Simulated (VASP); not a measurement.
# ScAu3 (Fm-3m) in VASP: notebook

ScAu3 is run at these levels: PBEsol+D4; tasks: single point.

All numbers are computed with VASP 6.6.1; they aren't measurements. Logs are shortened: lines on timing, memory, paths and dates and some standing lists are left out, and cuts for length are marked.

**1. The cell of the first run**

Symmetry: Fm-3m, No. 225, cubic system. Conventional cell: a = 6.517 Å, b = 6.517 Å, c = 6.517 Å, α = 90.00°, β = 90.00°, γ = 90.00°. Within 3.7 Å of Sc (site symmetry m-3m) lie 14 Au at 2.82 to 3.26 Å. Au (site symmetry -43m) has 4 Sc at 2.82 Å and 10 Au at 2.82 to 3.26 Å within 3.7 Å. Au (site symmetry m-3m) has 8 Au at 2.82 Å and 6 Sc at 3.26 Å within 3.7 Å.

**2. Single point, PBEsol+D4**

Contents of INCAR:

```
PREC = Accurate
ENCUT = 520
EDIFF = 1E-6
ISMEAR = 1
SIGMA = 0.05
LREAL = F
LASPH = T
NELM = 80
ALGO = Normal
ISIF = 2
LWAVE = F
LCHARG = T
GGA = PS
IVDW = 13
LELF = T
LVHAR = T
NBANDS = 30
```

Contents of KPOINTS:

```
regular mesh
0
Gamma
  6 6 6
```

Contents of POSCAR:

```
ScAu3
1.0
    0.0000000000      3.2583013485      3.2583013485
    3.2583013485      0.0000000000      3.2583013485
    3.2583013485      3.2583013485      0.0000000000
Sc Au
1 3
Direct
    0.0000000000      0.0000000000      0.0000000000
    0.2500000000      0.2500000000      0.2500000000
    0.7500000000      0.7500000000      0.7500000000
    0.5000000000      0.5000000000      0.5000000000
```

Potentials or basis: VASP PAW PBE potentials, release 64 (Sc_sv, Au).

Command:

```sh
$ cat potpaw_PBE.64/Sc_sv/POTCAR potpaw_PBE.64/Au/POTCAR > POTCAR
$ mpirun -np 1 vasp_std > vasp.out
```

OUTCAR:

```text
PREC = Accurate
   ENCUT = 520
   EDIFF = 1E-6
   ISMEAR = 1
   LREAL = F
   LASPH = T
   NELM = 80
   ISIF = 2
   GGA = PS
   IVDW = 13

 ion  position               nearest neighbor table
   1  0.000  0.000  0.000-   3 2.82   3 2.82   3 2.82   2 2.82   3 2.82   2 2.82   2 2.82   2 2.82
                             4 3.26   4 3.26   4 3.26   4 3.26   4 3.26   4 3.26
   2  0.250  0.250  0.250-   1 2.82   1 2.82   1 2.82   1 2.82   4 2.82   4 2.82   4 2.82   4 2.82
                             3 3.26   3 3.26   3 3.26   3 3.26   3 3.26   3 3.26
   3  0.750  0.750  0.750-   4 2.82   4 2.82   4 2.82   1 2.82   4 2.82   1 2.82   1 2.82   1 2.82
                             2 3.26   2 3.26   2 3.26   2 3.26   2 3.26   2 3.26
   4  0.500  0.500  0.500-   2 2.82   2 2.82   2 2.82   2 2.82   3 2.82   3 2.82   3 2.82   3 2.82
                             1 3.26   1 3.26   1 3.26   1 3.26   1 3.26   1 3.26

  LATTYP: Found a face centered cubic cell.
 ALAT       =     6.5166026970

  Lattice vectors:

 A1 = (   0.0000000000,   3.2583013485,   3.2583013485)
 A2 = (   3.2583013485,   0.0000000000,   3.2583013485)
 A3 = (   3.2583013485,   3.2583013485,   0.0000000000)

Analysis of symmetry for initial positions (statically):
=====================================================================
 Subroutine PRICEL returns:
 Original cell was already a primitive cell.

 Routine SETGRP: Setting up the symmetry group for a
 face centered cubic supercell.

 Subroutine GETGRP returns: Found 48 space group operations
 (whereof 48 operations were pure point group operations)
 out of a pool of 48 trial point group operations.

The static configuration has the point symmetry O_h .

Analysis of symmetry for dynamics (positions and initial velocities):
=====================================================================
 Subroutine PRICEL returns:
 Original cell was already a primitive cell.

 Routine SETGRP: Setting up the symmetry group for a
 face centered cubic supercell.

 Subroutine GETGRP returns: Found 48 space group operations
 (whereof 48 operations were pure point group operations)
 out of a pool of 48 trial point group operations.

The dynamic configuration has the point symmetry O_h .

 Subroutine INISYM returns: Found 48 space group operations
 (whereof 48 operations are pure point group operations),
 and found     1 'primitive' translations

----------------------------------------------------------------------------------------

[... 87 lines left out ...]
   EDIFF  = 0.1E-05   stopping-criterion for ELM
   LREAL  =      F    real-space projection
   EDIFFG = 0.1E-04   stopping-criterion for IOM
   NSW    =      0    number of steps for IOM
   IBRION =     -1    ionic relax: 0-MD 1-quasi-New 2-CG
   NFREE  =      0    steps in history (QN), initial steepest desc. (CG)
   ISIF   =      2    stress and relaxation
   ISYM   =      2    0-nonsym 1-usesym 2-fastsym
   POTIM  = 0.5000    time-step for ionic-motion
   TEBEG  =    0.0;   TEEND  =   0.0 temperature during run
   PSTRESS=    0.0 pullay stress
   NELECT =      44.0000    total number of electrons
   NUPDOWN=      -1.0000    fix difference up-down
   EMIN   =  10.00;   EMAX   =-10.00  energy-range for DOS
   EFERMI =   0.00;   METHOD = LEGACY
   ISMEAR =     1;   SIGMA  =   0.05  broadening in eV -4-tet -1-fermi 0-gaus
   EFERMI_NEDOS =   21; number of points for ismear=-14 and -15
   IALGO  =     38    algorithm
   IMIX   =      4    mixing-type and parameters
     AMIX     =   0.40;   BMIX     =  1.00
     AMIX_MAG =   1.60;   BMIX_MAG =  1.00
  volume/ion in A,a.u.               =      17.30       116.72
  Fermi-wavevector in a.u.,A,eV,Ry     =   1.407855  2.660459 26.967490  1.982055
  Thomas-Fermi vector in A             =   2.530072
   LORBIT       =      0    0 simple, 1 ext, 2 COOP (PROOUT), +10 PAW based schemes
   GGA     = PS    functional components
   LHFCALC =     F    Hartree Fock is set to
   AEXX    =    0.0000 exact exchange contribution
   IVDW    =    13    specifies the selected vdW correction
   LEPSILON=     F    determine dielectric tensor
   LRPA    =     F    only Hartree local field effects (RPA)
 non-spin polarized calculation
 Methfessel and Paxton  Order N= 1 SIGMA  =   0.05
  energy-cutoff  :      520.00
  volume of cell :       69.18
 maximum number of plane-waves:      1892
 NGX is ok and might be reduce to    36
   NGX = 17   NGY = 17   NGZ = 17

 number of electron      44.0000000 magnetization

 Free energy of the ion-electron system (eV)
  ---------------------------------------------------
  ext. energy  EPLUGINS =         0.00000000
  ---------------------------------------------------
  free energy    TOTEN  =       -20.78800417 eV

  energy without entropy =      -20.78703681  energy(sigma->0) =      -20.78768171

 E-fermi :   8.5677     XC(G=0): -12.4899

 val. band max:        8.5211474857   @ k =   0.5000   0.3333   0.0000
 cond. band min:       8.5739133597   @ k =   0.5000   0.1667   0.0000
 fundamental gap:      0.0527658740
 Fermi energy:         8.5677124080

 k-point     1 :       0.0000    0.0000    0.0000
  band No.  band energies     occupation
      1     -41.0126      2.00000
      2     -19.7469      2.00000
      3     -19.7469      2.00000
      4     -19.7469      2.00000
      5      -0.7263      2.00000
      6       1.9963      2.00000
[... 517 lines left out ...]
     29      15.0628      0.00000
     30      15.4859      0.00000

------------------------ aborting loop because EDIFF is reached ----------------------------------------

  DFT-D4 for vdW energy calculation

  Edisp (eV):   -1.40285

  FORCE on cell =-STRESS in cart. coord.  units (eV):
  Direction    XX          YY          ZZ          XY          YZ          ZX
  --------------------------------------------------------------------------------------
  -------------------------------------------------------------------------------------
  Total      -0.17472    -0.17472    -0.17472     0.00000    -0.00000     0.00000
  in kB      -4.04630    -4.04630    -4.04630     0.00000    -0.00000     0.00000
  external pressure =       -4.05 kB  Pullay stress =        0.00 kB

 VOLUME and BASIS-vectors are now :
 -----------------------------------------------------------------------------
  energy-cutoff  :      520.00
  volume of cell :       69.18
      direct lattice vectors                 reciprocal lattice vectors
     0.000000000  3.258301348  3.258301348    -0.153454192  0.153454192  0.153454192
     3.258301348  0.000000000  3.258301348     0.153454192 -0.153454192  0.153454192
     3.258301348  3.258301348  0.000000000     0.153454192  0.153454192 -0.153454192

 POSITION                                       TOTAL-FORCE (eV/Angst)
 -----------------------------------------------------------------------------------
      0.00000      0.00000      0.00000        -0.000000      0.000000     -0.000000
      1.62915      1.62915      1.62915        -0.000000     -0.000000     -0.000000
      4.88745      4.88745      4.88745         0.000000      0.000000      0.000000
      3.25830      3.25830      3.25830        -0.000000      0.000000     -0.000000
 -----------------------------------------------------------------------------------
    total drift:                                0.000000      0.000000      0.000000

  FREE ENERGIE OF THE ION-ELECTRON SYSTEM (eV)
  ---------------------------------------------------
  free  energy   TOTEN  =       -22.1908523692 eV

  energy  without entropy=      -22.1898850122  energy(sigma->0) =      -22.19052992
```

OSZICAR:

```text
N       E                     dE             d eps       ncg     rms          rms(c)
DAV:   1     0.411837316302E+03    0.41184E+03   -0.20666E+04   960   0.153E+03
DAV:   2     0.872016781933E+01   -0.40312E+03   -0.38602E+03   960   0.424E+02
DAV:   3    -0.220527340301E+02   -0.30773E+02   -0.28175E+02  1348   0.106E+02
DAV:   4    -0.230429638528E+02   -0.99023E+00   -0.98634E+00  1304   0.220E+01
DAV:   5    -0.230496138726E+02   -0.66500E-02   -0.66492E-02  1158   0.162E+00    0.159E+01
DAV:   6    -0.210505598727E+02    0.19991E+01   -0.45317E+00  1212   0.169E+01    0.850E+00
DAV:   7    -0.208160708683E+02    0.23449E+00   -0.74679E-01  1428   0.896E+00    0.363E+00
DAV:   8    -0.207942821861E+02    0.21789E-01   -0.63322E-02  1414   0.294E+00    0.219E+00
DAV:   9    -0.207882450798E+02    0.60371E-02   -0.91051E-03  1046   0.710E-01    0.242E-01
DAV:  10    -0.207880107811E+02    0.23430E-03   -0.66016E-04  1406   0.334E-01    0.653E-02
DAV:  11    -0.207880010293E+02    0.97518E-05   -0.90472E-05  1316   0.961E-02    0.304E-02
DAV:  12    -0.207880036218E+02   -0.25924E-05   -0.11278E-05  1128   0.353E-02    0.457E-03
DAV:  13    -0.207880041653E+02   -0.54359E-06   -0.57821E-07   558   0.938E-03
   1 F= -.22190852E+02 E0= -.22190530E+02  d E =-.967357E-03
```

Wall time 40 s (1 thread of Intel Xeon Platinum 8488C (Sapphire Rapids), shared host); peak memory 0.21 GiB.

Results:

| Item | Value |
| --- | --- |
| Free energy | -22.1909 eV |
| Pressure | -0.4 GPa |
| Band gap on the k mesh | zero (bands 22 and 23 overlap by 2.44 eV) |
| Dispersion energy per atom | -0.351 eV |

Caveat: the PAW data sets were made with another functional, which shifts forces and pressure a little; spin-orbit coupling is left out, which moves the levels of the heavy elements.

(Part 1 of 2 ends here.)
